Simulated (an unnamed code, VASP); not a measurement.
# ZrSe2 in two plane-wave programs

One calculation is typed for both programs; each brings its own data sets. How far apart do they land? The cell is taken from a series of runs on this material, whose earlier steps may have relaxed, scaled, displaced or heated it; both programs get it as it stands.

Calculated with the unnamed code; plane waves, with VASP 6.6.1 beside it; PBE.

**1. Starting point**

It takes space group P-3m1 (No. 164, trigonal). The conventional cell has a = 3.798 Å, b = 3.798 Å, c = 6.866 Å, α = 90.00°, β = 90.00°, γ = 120.00°. Nearest to Zr lie 6 Se at 2.70 Å. Se has 3 Zr at 2.70 Å nearest. Farther neighbours and most contacts between anions are not listed.

**2. VASP: relaxation of cell and atoms, PBE**

The relaxed volume is the usual yardstick between codes: in a stiff, nearly cubic crystal its relative difference is about their pressure difference at one cell divided by the bulk modulus.

Lines of VASP's logs that name or quote its potential files are left out.

INCAR

```
SYSTEM = ZrSe2
PREC = Accurate
ENCUT = 500
EDIFF = 1E-07
NELM = 120
ISMEAR = 0
SIGMA = 0.01
LREAL = .FALSE.
ALGO = Normal
GGA = PE
NBANDS = 18
LASPH = .TRUE.
LORBIT = 11
LWAVE = .FALSE.
LCHARG = .FALSE.
ISIF = 3
IBRION = 2
NSW = 80
EDIFFG = -0.005
GGA_COMPAT = .FALSE.
NELMIN = 4
EFERMI = MIDGAP
```

POSCAR

```
ZrSe2
1.0
    3.7984230000      0.0000000000      0.0000000000
   -1.8992120000      3.2895310000      0.0000000000
    0.0000000000      0.0000000000      6.8664070000
Zr Se
1 2
Direct
    0.0000000000      0.0000000000      0.0000000000
    0.6666667915      0.3333332320      0.7694468155
    0.3333334718      0.6666667680      0.2305531845
```

KPOINTS

```
Automatic mesh
0
Gamma
12 12 6
0 0 0
```

PAW data sets: Zr_sv and Se (PBE family, release 64).

Run with:

```
mpirun -np 1 vasp_std
```

Numbers of over 12 decimals in the logs are rounded to 6 here.

Log:

```text
[banner, memory and clock lines left out]
running    1 mpi-ranks, on    1 nodes
 distrk:  each k-point on    1 cores,    1 groups
 distr:  one band on    1 cores,    1 groups

 POSCAR found type information on POSCAR ZrSe
 POSCAR found :  2 types and       3 ions
 LDA part: xc-table for (Slater+PW92), standard interpolation
 POSCAR, INCAR and KPOINTS ok, starting setup
 FFT: planning ... GRIDC
 FFT: planning ... GRID_SOFT
 FFT: planning ... GRID
 WAVECAR not read
 entering main loop
       N       E                     dE             d eps       ncg     rms          rms(c)
DAV:   1     0.164624815192E+03    0.16462E+03   -0.11187E+04  3600   0.116E+03
DAV:   2    -0.111121346093E+02   -0.17574E+03   -0.17213E+03  4730   0.268E+02
DAV:   3    -0.210291723064E+02   -0.99170E+01   -0.98765E+01  6024   0.584E+01
DAV:   4    -0.212834607196E+02   -0.25429E+00   -0.25399E+00  5138   0.794E+00
DAV:   5    -0.212880817935E+02   -0.46211E-02   -0.46197E-02  5356   0.929E-01    0.127E+01
DAV:   6    -0.196612619391E+02    0.16268E+01   -0.57568E+00  4004   0.130E+01    0.505E+00
DAV:   7    -0.196058813955E+02    0.55381E-01   -0.44010E-01  4724   0.369E+00    0.255E+00
DAV:   8    -0.196021184773E+02    0.37629E-02   -0.97753E-02  4638   0.184E+00    0.449E-01
DAV:   9    -0.196033795313E+02   -0.12611E-02   -0.99433E-03  4368   0.696E-01    0.252E-01
DAV:  10    -0.196037401990E+02   -0.36067E-03   -0.10014E-03  4964   0.245E-01    0.829E-02
DAV:  11    -0.196037588479E+02   -0.18649E-04   -0.48423E-05  4620   0.402E-02    0.275E-02
DAV:  12    -0.196037821219E+02   -0.23274E-04   -0.43211E-05  3986   0.373E-02    0.117E-02
DAV:  13    -0.196037860322E+02   -0.39102E-05   -0.45954E-06  4564   0.122E-02    0.153E-03
DAV:  14    -0.196037861973E+02   -0.16510E-06   -0.45274E-07  4460   0.376E-03    0.822E-04
DAV:  15    -0.196037861923E+02    0.49852E-08   -0.39649E-08  2976   0.139E-03
   1 F= -.19603786E+02 E0= -.19603786E+02  d E =-.196038E+02
 curvature:   0.00 expect dE= 0.000E+00 dE for cont linesearch  0.000E+00
 trial: gam= 0.00000 g(F)=  0.293E-04 g(S)=  0.120E-03 ort = 0.000E+00 (trialstep = 0.100E+01)
 search vector abs. value=  0.149E-03
 bond charge predicted
       N       E                     dE             d eps       ncg     rms          rms(c)
DAV:   1    -0.196045308508E+02   -0.74465E-03   -0.24002E-02  4214   0.126E+00    0.253E-01
DAV:   2    -0.196039124939E+02    0.61836E-03   -0.18438E-03  4108   0.368E-01    0.827E-02
DAV:   3    -0.196037660032E+02    0.14649E-03   -0.55987E-04  5092   0.135E-01    0.231E-02
DAV:   4    -0.196037698396E+02   -0.38363E-05   -0.47436E-05  6326   0.379E-02    0.215E-02
DAV:   5    -0.196037747502E+02   -0.49106E-05   -0.72471E-06  6594   0.140E-02    0.847E-03
DAV:   6    -0.196037748237E+02   -0.73554E-07   -0.76763E-06  5896   0.142E-02    0.163E-03
DAV:   7    -0.196037748070E+02    0.16749E-07   -0.34188E-07  3960   0.407E-03
   2 F= -.19603775E+02 E0= -.19603775E+02  d E =0.113853E-04
 trial-energy change:    0.000011  1 .order    0.000007   -0.000149    0.000163
 step:   0.4567(harm=  0.4774)  dis= 0.00038  next Energy=   -19.603820 (dE=-0.336E-04)
 bond charge predicted
       N       E                     dE             d eps       ncg     rms          rms(c)
DAV:   1    -0.196040398747E+02   -0.26505E-03   -0.70944E-03  4198   0.685E-01    0.138E-01
DAV:   2    -0.196038539247E+02    0.18595E-03   -0.53836E-04  4092   0.199E-01    0.449E-02
DAV:   3    -0.196038103775E+02    0.43547E-04   -0.16766E-04  5092   0.737E-02    0.128E-02
DAV:   4    -0.196038136561E+02   -0.32787E-05   -0.13619E-05  6326   0.202E-02    0.118E-02
DAV:   5    -0.196038176034E+02   -0.39473E-05   -0.22531E-06  6562   0.774E-03    0.449E-03
DAV:   6    -0.196038196022E+02   -0.19988E-05   -0.21962E-06  5908   0.761E-03    0.897E-04
DAV:   7    -0.196038196589E+02   -0.56649E-07   -0.89313E-08  2910   0.213E-03
   3 F= -.19603820E+02 E0= -.19603820E+02  d E =-.334666E-04
 curvature:  -0.24 expect dE=-0.228E-06 dE for cont linesearch -0.483E-07
 trial: gam=-0.03045 g(F)=  0.239E-06 g(S)=  0.719E-06 ort = 0.550E-05 (trialstep = 0.891E+00)
 search vector abs. value=  0.762E-06
 reached required accuracy - stopping structural energy minimisation
```

Parts of OUTCAR (step 2):

```text
ion  position               nearest neighbor table
   1  0.000  0.000  0.000-   3 2.70   2 2.70   2 2.70   3 2.70   3 2.70   2 2.70
   2  0.667  0.333  0.769-   1 2.70   1 2.70   1 2.70
   3  0.333  0.667  0.231-   1 2.70   1 2.70   1 2.70

  LATTYP: Found a hexagonal cell.
 ALAT       =     3.7984230000
 C/A-ratio  =     1.8076994058

 Subroutine GETGRP returns: Found 12 space group operations
 (whereof 12 operations were pure point group operations)

The static configuration has the point symmetry D_3d.

 Found    100 irreducible k-points:

   k-points           NKPTS =    100   k-points in BZ     NKDIM =    100   number of bands    NBANDS=     18

   dimension x,y,z NGX =    28 NGY =   28 NGZ =   50
   dimension x,y,z NGXF=    56 NGYF=   56 NGZF=  100

   ENCUT  =  500.0 eV  36.75 Ry    6.06 a.u.   6.93  6.93 12.52*2*pi/ulx,y,z

   NELECT =      24.0000    total number of electrons

 k-points in reciprocal lattice and weights: Automatic mesh
   0.00000000  0.00000000  0.00000000       0.001
   0.08333333  0.00000000  0.00000000       0.007
   0.16666667  0.00000000  0.00000000       0.007
   0.25000000  0.00000000  0.00000000       0.007
   0.33333333  0.00000000  0.00000000       0.007
   0.41666667  0.00000000  0.00000000       0.007
   0.50000000  0.00000000  0.00000000       0.003
   0.08333333  0.08333333  0.00000000       0.007
   0.16666667  0.08333333  0.00000000       0.014
[...]
0.33333333  0.25000000  0.50000000       0.014
   0.33333333  0.33333333  0.50000000       0.002

 average (electrostatic) potential at core
       1 -81.2494       2 -54.3250       3 -54.3250

 E-fermi :   3.4205

 k-point     1 :       0.0000    0.0000    0.0000
  band No.  band energies     occupation
    ...
      8       0.7141      2.00000
      9       0.7141      2.00000
     10       2.7199      2.00000
     11       3.2168      2.00000
     12       3.2168      2.00000
     13       4.3306      0.00000
     14       4.3306      0.00000
     15       4.7546      0.00000
     16       7.6051      0.00000
     17       7.6051      0.00000
    ...

 k-point     2 :       0.0833    0.0000    0.0000
  band No.  band energies     occupation
    ...
      8       0.5666      2.00000
      9       0.7481      2.00000
     10       2.6353      2.00000
     11       2.8122      2.00000
     12       2.9623      2.00000
     13       4.3999      0.00000
     14       4.6035      0.00000
     15       4.8894      0.00000
     16       7.2514      0.00000
     17       7.5644      0.00000
    ...

 k-point     3 :       0.1667    0.0000    0.0000
  band No.  band energies     occupation
    ...
      8       0.2804      2.00000
      9       0.8287      2.00000
     10       1.6068      2.00000
     11       2.5517      2.00000
     12       2.8499      2.00000
     13       4.2856      0.00000
     14       5.0509      0.00000
     15       5.1920      0.00000
     16       7.0007      0.00000
     17       7.5237      0.00000
    ...

  Total       -0.0018784     -0.0018784      0.0061358      0.0000000      0.0000000     -0.0000000
  in kB       -0.0350395     -0.0350395      0.1144557      0.0000000      0.0000000     -0.0000000
  external PRESSURE =       0.0147923 kB  Pullay stress =       0.0000000 kB

  energy-cutoff  :      500.00
  volume of cell :       85.89
      direct lattice vectors                 reciprocal lattice vectors
     3.799701891 -0.000000000  0.000000000     0.263178541  0.151946233 -0.000000000
    -1.899851446  3.290638553  0.000000000     0.000000000  0.303892386 -0.000000000
     0.000000000  0.000000000  6.869278002    -0.000000000 -0.000000000  0.145575707

 POSITION                                       TOTAL-FORCE (eV/Angst)
 -----------------------------------------------------------------------------------
     -0.00000      0.00000      0.00000        -0.000000     -0.000000      0.000000
      1.89985      1.09688      5.28516         0.000000     -0.000000     -0.001574
      0.00000      2.19376      1.58412        -0.000000      0.000000      0.001574
 -----------------------------------------------------------------------------------
    total drift:                               -0.000358     -0.000000     -0.000000

  FREE ENERGIE OF THE ION-ELECTRON SYSTEM (eV)
  ---------------------------------------------------
  free  energy   TOTEN  =       -19.6038196589 eV

  energy  without entropy=      -19.6038196589  energy(sigma->0) =      -19.60381966

 reached required accuracy - stopping structural energy minimisation

 total charge
# of ion       s       p       d       tot
------------------------------------------
    1        2.167   6.006   1.440   9.613
    2        1.462   2.395   0.026   3.883
    3        1.462   2.395   0.026   3.883
--------------------------------------------------
tot          5.091  10.796   1.491  17.378

[... 3 further parts left out ...]
```

CONTCAR:

```
ZrSe2
   1.00000000000000
     3.7997018913131400   -0.0000000001943881    0.0000000000000000
    -1.8998514459932601    3.2906385526526236    0.0000000000000000
     0.0000000000000000    0.0000000000000000    6.8692780017670279
  Zr              Se
     1     2
Direct
     0.0000000000000000    0.0000000000000000    0.0000000000000000
     0.6666667914999991    0.3333332320000011    0.7693908126666891
     0.3333334718000032    0.6666667679999989    0.2306091873333110
```

**3. The unnamed code: relaxation of cell and atoms, PBE**

The unnamed code runs on its default PAW (the set named soft_2) files.

The same cell, functional and mesh now go to the unnamed code, which takes its cutoff from its data sets.

input.yaml

```yaml
crystal:
  lattice:
    - [3.7984230687, 0.0, 0.0]
    - [-1.8992115343, 3.2895308718, 0.0]
    - [0.0, 0.0, 6.8664072847]
  atoms:
    - { symbol: Zr, position: [0.0, 0.0, 0.0] }
    - { symbol: Se, position: [0.6666666667, 0.3333333333, 0.7694467762] }
    - { symbol: Se, position: [0.3333333333, 0.6666666667, 0.2305532238] }
kpoints:
  mp_grid: { grid: [12, 12, 6] }
hamiltonian:
  xc: pbe
scf:
  occupations: { method: fixed }
output:
  forces: true
  stress: true
  eigenvalues: true
  write_density: true
  write_potential: true
  elf: true
  volumetric_format: npy
relax:
  adjacent_minimum: "off"
  f_tol: 0.001
  max_steps: 60
  cell: { stress_tol: 0.01 }
```

Run with:

```
dft run input.yaml --threads 8 --pin off --max-ram 14336MiB --backend cpu --events-out ev --progress --plain --runs-dir out
```

Log:

```text
Engine: dft, aarch64-unknown-linux-gnu
Pseudopotentials: kind: paw
Pseudopotential: Zr, paw, valence charge 12, recommended cutoff 420 eV (normal), Zr.paw
Pseudopotential: Se, paw, valence charge 16, recommended cutoff 420 eV (normal), Se.paw
Functional definition: PBE
  parameter kappa = 0.804
  parameter beta = 0.066725
  exchange = pbe_x(kappa = kappa, mu = beta*pi^2/3)
  correlation = pbe_c(beta = beta)
Crystal: 3 atoms, lattice volume = 85.796 Å³
Basis set: ecut = 420 eV, 1667 PW (Γ), exchange–correlation on 54×54×96 points (8 copies of the dense FFT grid, shifted against one another)
Bands: 27, of which v1, the nominal top of the filled ones, is band 22 counted from 1 (21 counted from 0)
Symmetry: 12 space group operations
Space group: P-3m1 (ITA 164), of the structure as read, at distance tolerance 4.4e-5 Å
k-points: 100 of 864
Non-local potential: Zr, projectors of the file, l = 0: 3, l = 1: 2, l = 2: 2, l = 3: 2
Non-local potential: Se, projectors of the file, l = 0: 2, l = 1: 2, l = 2: 3, l = 3: 1
PAW form: soft (Blöchl's): semilocal exchange-correlation on the pseudo side does not see the compensation charge
PAW one-centre angular grid: Zr, 590 points (default); XC on 64 Gauss nodes
PAW one-centre angular grid: Se, 590 points (default); XC on 64 Gauss nodes
Initial density: superposition of atomic densities (neutral atoms: chi_scale 0, normalization atom), corrected by the library's trained network
Initial wavefunctions: pseudopotential atomic-orbital guess
Functional: x = pbe(κ = 0.804, μ = 0.219515), c = pbe(β = 0.066725)
SCF iter   1: F=—  HF=-15126.074558 eV  |F-HF|=—  |Δ(HF+E_count)|=         —  Δρ=1.19e-3  dr2=1.38e-3  ethr=1.77e-3  ⟨swp⟩=4.1  Hψ=9704  notcnv=0  defer=199
preconditioner: auto → Resta (q_TF=auto, 2.441 Å⁻¹)  ε∞=5.3  [insulator: Δε(μ)=0.418 eV  Ē_g=7.767 eV  n_scr=22 (ndim 8)  ℏωp=16.0 eV  f_vac=0.168  ε∞_Penn≈5.3]
SCF iter   2: F=—  HF=-15126.074443 eV  |F-HF|=—  |Δ(HF+E_count)|=   1.15e-4  Δρ=6.58e-4  dr2=1.96e-4  ethr=3.15e-6  ⟨swp⟩=2.0  Hψ=5882  notcnv=0  defer=296
SCF iter   3: F=—  HF=-15126.074639 eV  |F-HF|=—  |Δ(HF+E_count)|=   1.96e-4  Δρ=2.77e-4  dr2=6.17e-5  ethr=4.45e-7  ⟨swp⟩=3.0  Hψ=4833  notcnv=0  defer=249
SCF iter   4: F=—  HF=-15126.074685 eV  |F-HF|=—  |Δ(HF+E_count)|=   4.57e-5  Δρ=6.16e-5  dr2=4.64e-6  ethr=1.40e-7  ⟨swp⟩=2.0  Hψ=3285  notcnv=0  defer=161
SCF iter   5: F=—  HF=-15126.074693 eV  |F-HF|=—  |Δ(HF+E_count)|=   8.26e-6  Δρ=2.10e-5  dr2=4.91e-7  ethr=1.05e-8  ⟨swp⟩=2.0  Hψ=3349  notcnv=0  defer=212
SCF iter   6: F=-15126.074694 eV  HF=-15126.074694 eV  |F-HF|=5.71e-8  |Δ(HF+E_count)|=   1.13e-6  Δρ=5.06e-6  dr2=2.91e-8  ethr=2.27e-10  ⟨swp⟩=14.4  Hψ=19558  notcnv=0
SCF 1 converged in 6 iterations: F = -15126.074694 eV  dr2 = 2.91e-8
  Residual-converged pass: ⟨swp⟩=1.0  Hψ=3100  notcnv=0  max |occ|·‖R‖ = 7.1e-9 eV (tolerance 1.0e-8 eV)  dr2=2.91e-8  dr2_onsite=1.83e-9  max |Δocc| = 0.0e0
  greatest PAW one-centre occupation: 1.000 electrons in one spin orbital (limit 2), on the Se atom at site 2 (counted from 0), in its partial waves of l = 2
relax step   1: F+E_penalty+E_count = -15126.07469414 eV  Δ(F+E_penalty+E_count) = +0.000e0 eV  max|allowed force component| = 8.517e-4 eV/Å  Δτ_max = 0.0000 Å  P = +0.007 GPa  Ω = 85.796 Å³  (6 SCF iters, dr2 threshold 1.00e-7 eV, accepted)
[...]
relax step   3: F+E_penalty+E_count = -15126.07469115 eV  Δ(F+E_penalty+E_count) = +2.607e-6 eV  max|allowed force component| = 2.643e-3 eV/Å  Δτ_max = 0.0012 Å  P = -0.009 GPa  Ω = 85.892 Å³  energy of the carried Pulay correction = -8.473e-6 eV  (7 SCF iters, dr2 threshold 2.97e-10 eV, accepted)
[...]
relax step   4: F+E_penalty+E_count = -15126.07468012 eV  Δ(F+E_penalty+E_count) = +1.104e-5 eV  max|allowed force component| = 8.632e-4 eV/Å  Δτ_max = 0.0038 Å  P = -0.003 GPa  Ω = 86.089 Å³  energy of the carried Pulay correction = -2.573e-5 eV  (7 SCF iters, dr2 threshold 4.37e-10 eV, accepted)
[...]
relax step   5: F+E_penalty+E_count = -15126.07470445 eV  Δ(F+E_penalty+E_count) = -2.433e-5 eV  max|allowed force component| = 8.772e-4 eV/Å  Δτ_max = 0.0000 Å  P = -0.003 GPa  Ω = 86.089 Å³  stress off target by 4.25e-3 GPa  SCF on the basis re-selected at this cell (its energy is not comparable with the rows above)  (8 SCF iters)
basis re-selected at this cell: Δ(F+E_penalty+E_count) = -2.433e-5 eV, ΔP = +0.000 GPa vs the last step (what re-selecting the basis moved, of the pressure what is left beyond the Pulay correction that the steps carried, after the strain that the cell walked since its last selection, with what the two solves' SCF thresholds leave and, on support functions, any second-order correction that the steps lacked; it is no m [...]
SCF converged after 8 iterations
Free energy (F): -15126.074704 eV
Harris-Foulkes:  -15126.074704 eV  (|F-HF|=1.82e-12)
Internal energy: -15126.074704 eV  (E = F + TS)
E sigma→0 (E₀):  -15126.074704 eV
Fermi energy:    7.205077 eV
--- Per-component energies (eV) ---
  E_band       = -960.176366
  E_kinetic    = 569.056544
  E_local      = -6575.935407  (includes V_loc(G=0)·N_el)
  E_nonlocal   = -1114.074062
  E_hartree    = 3094.567853
  E_xc         = -370.683864
  E_vxc        = -387.939063  (∫ρ·V_xc dr)
  E_paw        = -6775.306089  (= ΣΔE_a)
  E_vpaw       = 359.581093  (= ΣTr[D̂ρ^β])
  E_aug_tail   = -0.001170  (compensation charges beyond the density's cutoff)
  E_ewald      = -3953.698509
  E_smearing   = -0.000000  (= −TS)
  E_closure    = -0.000000  (closes the sum)
  Σ components = -15126.074704   (vs F -15126.074704, Δ=0.00e0)
--- Forces (eV/Å), atoms counted from 1 ---
  atom   1  Zr    -0.00000000    -0.00000000     0.00000000
  atom   2  Se     0.00000000    -0.00000000     0.00087723
  atom   3  Se    -0.00000000     0.00000000    -0.00087723
  max |Σ_I F_I| component: 1.58e-30 eV/Å
--- Stress (GPa, compression-positive) ---
       -0.002805      -0.000000       0.000000
       -0.000000      -0.002805      -0.000000
        0.000000       0.000000      -0.004249
  P = ⅓ Tr σ = -0.0033 GPa (-0.033 kbar)
--- Band table (eV; the first three rows and the last of 100) ---
  k-point 0: bands = [... 18 lower, 4.7023, 6.6931, 7.2051, 7.2051, 8.3215, 8.3215, 8.7461, 11.6008, ... 1 higher]
  k-point 1: bands = [... 18 lower, 4.7053, 6.3858, 7.1934, 7.1934, 8.3198, 8.3198, 8.8727, 11.6320, ... 1 higher]
  k-point 2: bands = [... 18 lower, 4.7114, 5.8251, 7.1701, 7.1701, 8.3163, 8.3163, 9.0312, 11.6953, ... 1 higher]
  k-point 99: bands = [... 18 lower, 3.8580, 5.1208, 5.1537, 5.1537, 9.0592, 9.4999, 9.4999, 11.8338, ... 1 higher]
--- Relaxed structure (4 steps of the walk, 4 accepted, 1 SCFs on fresh bases) ---
  F+E_penalty+E_count = -15126.07470445 eV   max|allowed force component| = 8.772e-4 eV/Å   (the final SCF, on the basis selected at the relaxed cell)
  cell:  # Å, volume = 86.0888 Å³
    - [3.798365, -2.8867046300911996e-11, 4.1744074140342544e-19]
    - [-1.899183, 3.289481, 0]
    - [7.546073978281491e-19, 4.356727842685673e-19, 6.890057]
  atoms:
    - { symbol: Zr, position: [0, 0, 0] }
    - { symbol: Se, position: [0.666667, 0.333333, 0.770203] }
    - { symbol: Se, position: [0.333333, 0.666667, 0.229797] }
```

The job ended after 8.3 s (8 threads of Arm Neoverse V2, shared host; peak memory 0.6 GiB).

In the SCF lines HF is the Harris–Foulkes energy and dr2 the Hartree energy of the density residual, in eV; the loop may stop once dr2 is under the threshold and the program's other checks hold. Hψ counts applications of the Hamiltonian.

**4. Comparison**

Known differences besides the potentials themselves: fixed occupations in the unnamed code, narrow Gaussian smearing in VASP; the data sets hold 44 valence electrons in the unnamed code (on its default PAW (the set named soft_2) files) and 24 in VASP; the cutoff is 420 eV in the unnamed code and 500 eV in VASP; the unnamed code adds a Pulay correction to the stress that steers its cell, VASP none. Total energies have different zeros and are not compared.

Both answers:

```csv
quantity,unnamed code,VASP,difference
volume (Å³),86.09,85.89,+0.23 %
"edge a after relaxation, in the typed setting (Å)",3.798,3.800,-0.03 %
"edge c after relaxation, in the typed setting (Å)",6.890,6.869,+0.30 %
```

**5. Outcome**

| Property | Result |
| --- | --- |
| difference in edge c after relaxation, in the typed setting (relaxation of cell and atoms, PBE) | 0.30 % |

The difference in edge c after relaxation, in the typed setting is 0.30 % (relaxation of cell and atoms, PBE), within the 1.2 % picked in this series as the mark of a large difference, as far as the stopping tolerances let one tell. The data sets hold unlike numbers of valence electrons (44 in the unnamed code and 24 in VASP), so part of the differences may come from the potentials. How closely two codes agree says nothing of how well the functional describes the real material.

[Lines on the potential files, build, host, timing and source positions are cut from VASP's logs without a mark.]

[Logs are printed without paths, hosts, clocks, repeated set-up lines and the standing remarks that a program may print on its own settings, such as how far it seeks lower states.]

[Hosts, paths, dates, database ids (printed as entryN), source tags and the programs' standing remarks are cut or masked in the printed files.]

[VASP runs that did not converge can be left out without a line of their own.]
